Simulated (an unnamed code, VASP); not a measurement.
**WS2 (Tungstenite): VASP beside the unnamed code**

Aim: how closely do two programs agree when they are given the same cell, functional and k mesh? The cell is taken from a series of runs on this material, whose earlier steps may have relaxed, scaled, displaced or heated it; both programs get it as it stands.

Main program and level: unnamed code; plane waves, with VASP 6.6.1 beside it; LDA, PBE and PBEsol.

## 1. Set-up

Symmetry: P6_3/mmc, No. 194, hexagonal system. The conventional cell has a = 3.180 Å, b = 3.180 Å, c = 11.600 Å, α = 90.00°, β = 90.00°, γ = 120.00°. W has 6 S at 2.41 Å nearest. Nearest to S lie 3 W at 2.41 Å. Farther neighbours and most contacts between anions are not listed.

## 2. The unnamed code: single point, LDA

Unnamed-code runs on PAW files that the input asks for by source.

With cell and atoms fixed, the geometry can't cause a difference; cores, projectors, grids and the points listed under the comparison can.

The input, input.yaml:

```yaml
crystal:
  lattice:
    - [3.18, 0.0, 0.0]
    - [-1.59, 2.753960784, 0.0]
    - [0.0, 0.0, 11.6]
  atoms:
    - { symbol: W, position: [0.3333333333, 0.6666666667, 0.2887931034] }
    - { symbol: W, position: [0.6666666667, 0.3333333333, 0.7887931034] }
    - { symbol: S, position: [0.3333333333, 0.6666666667, 0.6540948276] }
    - { symbol: S, position: [0.6666666667, 0.3333333333, 0.1540948276] }
    - { symbol: S, position: [0.3333333333, 0.6666666667, 0.9234913793] }
    - { symbol: S, position: [0.6666666667, 0.3333333333, 0.4234913793] }
kpoints:
  mp_grid: { grid: [12, 12, 2] }
hamiltonian:
  xc: lda
  pseudopotentials: { kind: paw, source: dft }
scf:
  occupations: { method: fixed }
  n_extra_bands: 6
  convergence: { dr2_threshold: 1.0e-09 }
output:
  eigenvalues: true
  forces: true
  stress: true
```

The run is started by

```bash
> dft run input.yaml --threads 16 --pin off --max-ram 73728MiB --backend cpu --events-out ev --progress --plain --runs-dir out
```

Numbers of over 12 decimals in the logs are rounded to 6 here.

The program printed:

```text
Warning: output.stress: scf.convergence.dr2_threshold = 1e-9 eV is looser than the 6e-10 eV advised for a printed stress (1e-10 eV for each atom of the cell: 6). What an SCF threshold leaves in a stress goes as its square root, and in the free energy as the threshold itself, and one threshold admits the most on a small cell: [figures from the program's tests cut] Set scf.convergence.dr2_threshold to 6e-10 eV or tighter. The threshold is an SCF's pass mark: one that does not reach it within its budget of iterations ends unconverged, or closes short of it on a stop that the run arms, and scf.convergence.dr2_threshold's page says what that costs each kind of run
scf.n_extra_bands = 6 over 40 filled bands (N_el = 80.0): the run solves 46 bands
Engine: dft, aarch64-unknown-linux-gnu
Pseudopotentials: kind: paw
Pseudopotential: W, paw, valence charge 28, recommended cutoff 760 eV (normal), W.paw
Pseudopotential: S, paw, valence charge 6, recommended cutoff 510 eV (normal), S.paw
Functional definition: SPW92
  exchange = slater_x
  correlation = pw_c
Crystal: 6 atoms, lattice volume = 101.588 Å³
Basis set: ecut = 760 eV, 4811 PW (Γ)
Bands: 46, of which v1, the nominal top of the filled ones, is band 40 counted from 1 (39 counted from 0)
Symmetry: 24 space group operations
Space group: P63/mmc (ITA 194), of the structure as read, at distance tolerance 4.7e-5 Å
k-points: 38 of 288
Non-local potential: W, projectors of the file, l = 0: 3, l = 1: 3, l = 2: 2, l = 3: 3
Non-local potential: S, projectors of the file, l = 0: 2, l = 1: 2, l = 2: 2
PAW form: soft (Blöchl's): semilocal exchange-correlation on the pseudo side does not see the compensation charge
PAW frozen core: W, regenerated for the run's functional, and the local potential with it (the file was generated under x = pbe(κ = 0.804, μ = 0.219515), c = pbe(β = 0.066725))
PAW frozen core: S, regenerated for the run's functional, and the local potential with it (the file was generated under x = pbe(κ = 0.804, μ = 0.219515), c = pbe(β = 0.066725))
PAW one-centre angular grid: W, 590 points (default); XC on 64 Gauss nodes
PAW one-centre angular grid: S, 110 points (default); XC on 64 Gauss nodes
Initial density: superposition of atomic densities (chi_scale 0.1, normalization cell, long waves kept (reshape's long-wave potential 0.03 eV rms))
Initial wavefunctions: pseudopotential atomic-orbital guess
Functional: x = slater, c = lda
SCF iter   1: F=—  HF=-38734.321585 eV  |F-HF|=—  |Δ(HF+E_count)|=         —  Δρ=4.16e-2  dr2=3.68e0  ethr=3.10e-3  ⟨swp⟩=5.2  Hψ=6472  notcnv=0  defer=74
preconditioner: auto → Resta (q_TF=auto, 2.622 Å⁻¹)  ε∞=3.6  [insulator: Δε(μ)=0.384 eV  Ē_g=18.347 eV  n_scr=38 (ndim 8)  ℏωp=29.5 eV  f_vac=0.006  ε∞_Penn≈3.6]
SCF iter   2: F=—  HF=-38733.518969 eV  |F-HF|=—  |Δ(HF+E_count)|=   8.03e-1  Δρ=2.36e-2  dr2=5.46e-1  ethr=3.10e-3  ⟨swp⟩=3.0  Hψ=2735  notcnv=0  defer=125
SCF iter   3: F=—  HF=-38733.374317 eV  |F-HF|=—  |Δ(HF+E_count)|=   1.45e-1  Δρ=1.02e-2  dr2=2.30e-1  ethr=6.82e-4  ⟨swp⟩=3.9  Hψ=3023  notcnv=0  defer=138
SCF iter   4: F=—  HF=-38733.335256 eV  |F-HF|=—  |Δ(HF+E_count)|=   3.91e-2  Δρ=3.27e-3  dr2=1.01e-2  ethr=2.88e-4  ⟨swp⟩=4.1  Hψ=2845  notcnv=0  defer=149
SCF iter   5: F=—  HF=-38733.333567 eV  |F-HF|=—  |Δ(HF+E_count)|=   1.69e-3  Δρ=9.49e-4  dr2=9.19e-4  ethr=1.26e-5  ⟨swp⟩=3.4  Hψ=3278  notcnv=0  defer=150
SCF iter   6: F=—  HF=-38733.333323 eV  |F-HF|=—  |Δ(HF+E_count)|=   2.43e-4  Δρ=2.95e-4  dr2=1.00e-4  ethr=1.15e-6  ⟨swp⟩=2.0  Hψ=2854  notcnv=0  defer=150
SCF iter   7: F=—  HF=-38733.333336 eV  |F-HF|=—  |Δ(HF+E_count)|=   1.27e-5  Δρ=8.26e-5  dr2=1.68e-5  ethr=1.25e-7  ⟨swp⟩=2.5  Hψ=2861  notcnv=0  defer=141
SCF iter   8: F=—  HF=-38733.333339 eV  |F-HF|=—  |Δ(HF+E_count)|=   3.01e-6  Δρ=1.18e-5  dr2=1.76e-7  ethr=2.10e-8  ⟨swp⟩=2.0  Hψ=2251  notcnv=0  defer=131
SCF iter   9: F=—  HF=-38733.332968 eV  |F-HF|=—  |Δ(HF+E_count)|=   3.71e-4  Δρ=2.16e-6  dr2=3.86e-9  ethr=2.20e-10  ⟨swp⟩=3.4  Hψ=3795  notcnv=0  defer=80
SCF iter  10: F=-38733.332968 eV  HF=-38733.332968 eV  |F-HF|=3.49e-10  |Δ(HF+E_count)|=  2.84e-10  Δρ=4.98e-7  dr2=3.92e-10  ethr=1.25e-12  ⟨swp⟩=14.9  Hψ=10918  notcnv=0
SCF 1 converged in 10 iterations: F = -38733.332968 eV  dr2 = 3.92e-10
  greatest PAW one-centre occupation: 0.998 electrons in one spin orbital (limit 2), on the W atom at site 1 (counted from 0), in its partial waves of l = 3
SCF converged after 10 iterations
Free energy (F): -38733.332968 eV
Harris-Foulkes:  -38733.332968 eV  (|F-HF|=3.49e-10)
Internal energy: -38733.332968 eV  (E = F + TS)
E sigma→0 (E₀):  -38733.332968 eV
Fermi energy:    14.180390 eV
--- Per-component energies (eV) ---
  E_band       = -676.119671
  E_kinetic    = 1977.207395
  E_local      = -26616.851158  (includes V_loc(G=0)·N_el)
  E_nonlocal   = 3583.200444
  E_hartree    = 9638.759572
  E_xc         = -859.663490
  E_vxc        = -972.477170  (∫ρ·V_xc dr)
  E_paw        = -16871.807806  (= ΣΔE_a)
  E_vpaw       = 2075.279800  (= ΣTr[D̂ρ^β])
  E_aug_tail   = -0.000077  (compensation charges beyond the density's cutoff)
  E_ewald      = -9590.361412
  E_core_change = 6.183563  (= ΣΔE_core)
  E_smearing   = -0.000000  (= −TS)
  E_closure    = -0.000000  (closes the sum)
  Σ components = -38733.332968   (vs F -38733.332968, Δ=0.00e0)
--- Forces (eV/Å), atoms counted from 1 ---
  atom   1  W      0.00000000    -0.00000000     0.00000000
  atom   2  W      0.00000000     0.00000000     0.00000000
  atom   3  S      0.00000000     0.00000000     0.53197222
  atom   4  S      0.00000000    -0.00000000     0.53197222
  atom   5  S      0.00000000     0.00000000    -0.53197222
  atom   6  S      0.00000000    -0.00000000    -0.53197222
  max |Σ_I F_I| component: 1.11e-16 eV/Å
--- Stress (GPa, compression-positive) ---
       -6.313912      -0.000000       0.000000
        0.000000      -6.313912       0.000000
        0.000000       0.000000      -1.411061
  P = ⅓ Tr σ = -4.6796 GPa (-46.796 kbar)
--- Band table (eV; the first three rows and the last of 38) ---
  k-point 0: bands = [... 36 lower, 11.6690, 12.7477, 13.1348, 14.1804, 16.0762, 16.0762, 16.0946, 16.0946, ... 2 higher]
  k-point 1: bands = [... 36 lower, 11.6052, 11.6052, 13.9495, 13.9495, 16.0616, 16.0616, 16.0616, 16.0616, ... 2 higher]
  k-point 2: bands = [... 36 lower, 11.6988, 12.7642, 13.1153, 13.8290, 15.9523, 15.9944, 16.0879, 16.0910, ... 2 higher]
  k-point 37: bands = [... 36 lower, 10.8703, 10.8703, 13.1798, 13.1798, 15.0360, 15.0360, 16.3754, 16.3754, ... 2 higher]
```

Wall time 2.1 s (16 threads of Arm Neoverse V2, shared host); peak memory 1.4 GiB.

The run ends at a pressure of -4.68 GPa, with forces up to 0.53 eV/Å.

## 3. VASP: single point, LDA

The same cell, functional (in two slightly different forms) and mesh now go to VASP, with its own data sets.

Lines of VASP's logs that name or quote its potential files are left out.

The input, INCAR:

```
SYSTEM = WS2
PREC = Accurate
ENCUT = 600
EDIFF = 1E-06
NELM = 120
ISMEAR = 0
SIGMA = 0.01
LREAL = .FALSE.
ALGO = Normal
GGA = PW92
NBANDS = 24
LASPH = .TRUE.
LORBIT = 11
LWAVE = .FALSE.
LCHARG = .FALSE.
ISIF = 2
GGA_COMPAT = .FALSE.
EFERMI = MIDGAP
KPAR = 2
```

The input, POSCAR:

```
WS2
1.0
    3.1800000000      0.0000000000      0.0000000000
   -1.5900000000      2.7539607840      0.0000000000
    0.0000000000      0.0000000000     11.6000000000
W S
2 4
Direct
    0.3333333332      0.6666666668      0.2887931034
    0.6666666666      0.3333333334      0.7887931034
    0.3333333332      0.6666666668      0.6540948276
    0.6666666666      0.3333333334      0.1540948275
    0.3333333332      0.6666666668      0.9234913792
    0.6666666666      0.3333333334      0.4234913792
```

The input, KPOINTS:

```
Automatic mesh
0
Gamma
12 12 2
0 0 0
```

The projector-augmented-wave data sets are W and S (LDA family, release 64).

The run is started by

```bash
> mpirun -np 2 vasp_std
```

The program printed:

```text
[banner, memory and clock lines left out]
running    2 mpi-ranks, on    1 nodes
 distrk:  each k-point on    1 cores,    2 groups
 distr:  one band on    1 cores,    1 groups

 POSCAR found type information on POSCAR W S
 POSCAR found :  2 types and       6 ions
|                                                                             |
|               ----> ADVICE to this user running VASP <----                  |
|                                                                             |
|     You enforced a specific xc type in the INCAR file but a different       |
|     [... a line on the potential file left out ...]
|     I HOPE YOU KNOW WHAT YOU ARE DOING!                                     |
|                                                                             |

 LDA part: xc-table for (Slater(with rela. corr.)+PW92), standard interpolation
 POSCAR, INCAR and KPOINTS ok, starting setup
 FFT: planning ... GRIDC
 FFT: planning ... GRID_SOFT
 FFT: planning ... GRID
 WAVECAR not read
 entering main loop
       N       E                     dE             d eps       ncg     rms          rms(c)
DAV:   1     0.191237804419E+03    0.19124E+03   -0.17960E+04  1824   0.150E+03
DAV:   2    -0.405957539728E+02   -0.23183E+03   -0.22367E+03  2440   0.287E+02
DAV:   3    -0.550863990142E+02   -0.14491E+02   -0.14375E+02  2448   0.684E+01
DAV:   4    -0.553838810355E+02   -0.29748E+00   -0.29679E+00  2400   0.108E+01
DAV:   5    -0.553913628846E+02   -0.74818E-02   -0.74773E-02  2480   0.153E+00    0.388E+01
DAV:   6    -0.530233200240E+02    0.23680E+01   -0.11089E+01  2568   0.160E+01    0.174E+01
DAV:   7    -0.527317703916E+02    0.29155E+00   -0.37640E+00  2408   0.108E+01    0.870E+00
DAV:   8    -0.525632004950E+02    0.16857E+00   -0.54444E-01  2560   0.457E+00    0.121E+00
DAV:   9    -0.525595608311E+02    0.36397E-02   -0.65004E-02  2504   0.141E+00    0.423E-01
DAV:  10    -0.525579078377E+02    0.16530E-02   -0.11610E-02  2568   0.594E-01    0.307E-01
DAV:  11    -0.525578123831E+02    0.95455E-04   -0.14343E-03  2504   0.220E-01    0.902E-02
DAV:  12    -0.525577530991E+02    0.59284E-04   -0.30464E-04  2576   0.106E-01    0.397E-02
DAV:  13    -0.525577543264E+02   -0.12273E-05   -0.14878E-05  2296   0.243E-02    0.911E-03
DAV:  14    -0.525577535303E+02    0.79611E-06   -0.58313E-06  2248   0.119E-02
   1 F= -.52557754E+02 E0= -.52557754E+02  d E =0.000000E+00
```

Parts of OUTCAR (step 3):

```text
ion  position               nearest neighbor table
   1  0.333  0.667  0.289-   6 2.41   6 2.41   6 2.41   4 2.41   4 2.41   4 2.41
   2  0.667  0.333  0.789-   5 2.41   3 2.41   5 2.41   3 2.41   5 2.41   3 2.41
   3  0.333  0.667  0.654-   2 2.41   2 2.41   2 2.41
   4  0.667  0.333  0.154-   1 2.41   1 2.41   1 2.41
   5  0.333  0.667  0.923-   2 2.41   2 2.41   2 2.41
   6  0.667  0.333  0.423-   1 2.41   1 2.41   1 2.41

  LATTYP: Found a hexagonal cell.
 ALAT       =     3.1800000000
 C/A-ratio  =     3.6477987421

 Subroutine GETGRP returns: Found 24 space group operations
 (whereof  6 operations were pure point group operations)

The static configuration has the point symmetry C_3v.
 The point group associated with its full space group is D_6h.

 Found     38 irreducible k-points:

   k-points           NKPTS =     38   k-points in BZ     NKDIM =     38   number of bands    NBANDS=     24

   dimension x,y,z NGX =    28 NGY =   28 NGZ =   96
   dimension x,y,z NGXF=    56 NGYF=   56 NGZF=  192

   ENCUT  =  600.0 eV  44.10 Ry    6.64 a.u.   6.35  6.35 23.17*2*pi/ulx,y,z

   NELECT =      36.0000    total number of electrons

 k-points in reciprocal lattice and weights: Automatic mesh
   0.00000000  0.00000000  0.00000000       0.003
   0.08333333  0.00000000  0.00000000       0.021
   0.16666667 -0.00000000  0.00000000       0.021
   0.25000000  0.00000000  0.00000000       0.021
   0.33333333  0.00000000  0.00000000       0.021
   0.41666667 -0.00000000  0.00000000       0.021
   0.50000000  0.00000000  0.00000000       0.010
   0.08333333  0.08333333  0.00000000       0.021
   0.16666667  0.08333333  0.00000000       0.042
[...]
0.33333333  0.25000000  0.50000000       0.042
   0.33333333  0.33333333  0.50000000       0.007

 average (electrostatic) potential at core
       1 -39.7809       2 -39.7809       3 -85.6562       4 -85.6562       5 -85.6562
       6 -85.6562

 E-fermi :   7.4027

 k-point     1 :       0.0000    0.0000    0.0000
  band No.  band energies     occupation
    ...
     14       4.6082      2.00000
     15       4.6082      2.00000
     16       5.6768      2.00000
     17       6.0821      2.00000
     18       7.1009      2.00000
     19       9.0159      0.00000
     20       9.0159      0.00000
     21       9.0363      0.00000
     22       9.0363      0.00000
     23       9.0559      0.00000
    ...

 k-point     2 :       0.0833    0.0000    0.0000
  band No.  band energies     occupation
    ...
     14       4.4326      2.00000
     15       4.6394      2.00000
     16       5.6928      2.00000
     17       6.0583      2.00000
     18       6.7526      2.00000
     19       8.8913      0.00000
     20       8.9396      0.00000
     21       9.0263      0.00000
     22       9.0359      0.00000
     23       9.1395      0.00000
    ...

 k-point     3 :       0.1667   -0.0000    0.0000
  band No.  band energies     occupation
    ...
     14       4.0208      2.00000
     15       4.5596      2.00000
     16       5.6523      2.00000
     17       5.7357      2.00000
     18       5.9682      2.00000
     19       8.4553      0.00000
     20       8.6410      0.00000
     21       8.8784      0.00000
     22       9.1264      0.00000
     23       9.2233      0.00000
    ...

  Total       -4.3229404     -4.3229404     -1.1555258      0.0000000     -0.0000000      0.0000000
  in kB      -68.1784263    -68.1784263    -18.2241534      0.0000000     -0.0000000      0.0000000
  external PRESSURE =     -51.5270020 kB  Pullay stress =       0.0000000 kB

  energy-cutoff  :      600.00
  volume of cell :      101.59
      direct lattice vectors                 reciprocal lattice vectors
     3.180000000  0.000000000  0.000000000     0.314465409  0.181556688  0.000000000
    -1.590000000  2.753960784  0.000000000     0.000000000  0.363113377  0.000000000
     0.000000000  0.000000000 11.600000000     0.000000000  0.000000000  0.086206897

 POSITION                                       TOTAL-FORCE (eV/Angst)
 -----------------------------------------------------------------------------------
     -0.00000      1.83597      3.35000        -0.000000     -0.000000     -0.000000
      1.59000      0.91799      9.15000         0.000000     -0.000000     -0.000000
     -0.00000      1.83597      7.58750         0.000000     -0.000000      0.572591
      1.59000      0.91799      1.78750        -0.000000      0.000000      0.572591
     -0.00000      1.83597     10.71250         0.000000     -0.000000     -0.572591
      1.59000      0.91799      4.91250        -0.000000      0.000000     -0.572591
 -----------------------------------------------------------------------------------
    total drift:                                0.000001     -0.000001      0.000000

  FREE ENERGIE OF THE ION-ELECTRON SYSTEM (eV)
  ---------------------------------------------------
  free  energy   TOTEN  =       -52.5577535303 eV

  energy  without entropy=      -52.5577535303  energy(sigma->0) =      -52.55775353

 total charge
# of ion       s       p       d       tot
------------------------------------------
    1        0.562   0.697   4.266   5.525
    2        0.562   0.697   4.266   5.525
    3        1.360   2.345   0.000   3.704
    4        1.360   2.345   0.000   3.704
    5        1.360   2.345   0.000   3.704
    6        1.360   2.345   0.000   3.704
--------------------------------------------------
tot          6.563  10.772   8.532  25.868

[... 3 further parts left out ...]
```

This run has no spin polarisation, so a moment on W, if there is one, isn't seen.

## 4. Comparison

Known differences besides the potentials themselves: fixed occupations in the unnamed code, narrow Gaussian smearing in VASP; the data sets hold 80 valence electrons in the unnamed code (on PAW files that the input asks for by source) and 36 in VASP; the cutoff is 760 eV in the unnamed code and 600 eV in VASP; VASP's log shows a relativistic correction to its local exchange, the unnamed code's none. Total energies have different zeros and are not compared.

The two programs side by side:

```tsv
quantity	unnamed code	VASP	difference
pressure (GPa)	-4.68	-5.15	+0.47
gap on the k mesh (eV)	0.587	0.604	-0.017
```

Forces (eV/Å; atoms numbered as in POSCAR):

```tsv
atom	unnamed code x, y, z	VASP x, y, z
W1	0.000, 0.000, 0.000	0.000, 0.000, 0.000
W2	0.000, 0.000, 0.000	0.000, 0.000, 0.000
S3	0.000, 0.000, 0.532	0.000, 0.000, 0.573
S4	0.000, 0.000, 0.532	0.000, 0.000, 0.573
S5	0.000, 0.000, -0.532	0.000, 0.000, -0.573
S6	0.000, 0.000, -0.532	0.000, 0.000, -0.573
```

The forces differ by 19 meV/Å r.m.s., which is 7.1 % of the r.m.s. force of 0.270 eV/Å (both taken over all components). A gap on the mesh is an upper bound, since the band edges may lie between its points; neither run holds spin-orbit coupling, which can move the band edges of a compound of W.

## 5. What the set-up changes

Further runs change the set-up of one program: the unnamed code's method, potentials or start, or VASP's data sets, cutoff or form of LDA. The table gives the unnamed code less VASP for each quantity, since a change that brings one quantity closer may part another.

```tsv
run	r.m.s. force difference (meV/Å)	pressure (GPa)	gap on the k mesh (eV)
as above	19	0.47	-0.017
VASP with the data sets W_sv and S and a cutoff of 500 eV	8.4	-0.13	-0.010
```

[end of part 1 of 2]

[Lines on the potential files, build, host, timing and source positions are cut from VASP's logs without a mark.]

[Logs are printed without paths, hosts, clocks, repeated set-up lines and the standing remarks that a program may print on its own settings, such as how far it seeks lower states.]

[Hosts, paths, dates, database ids (printed as entryN), source tags and the programs' standing remarks are cut or masked in the printed files.]

[VASP runs that did not converge can be left out without a line of their own.]
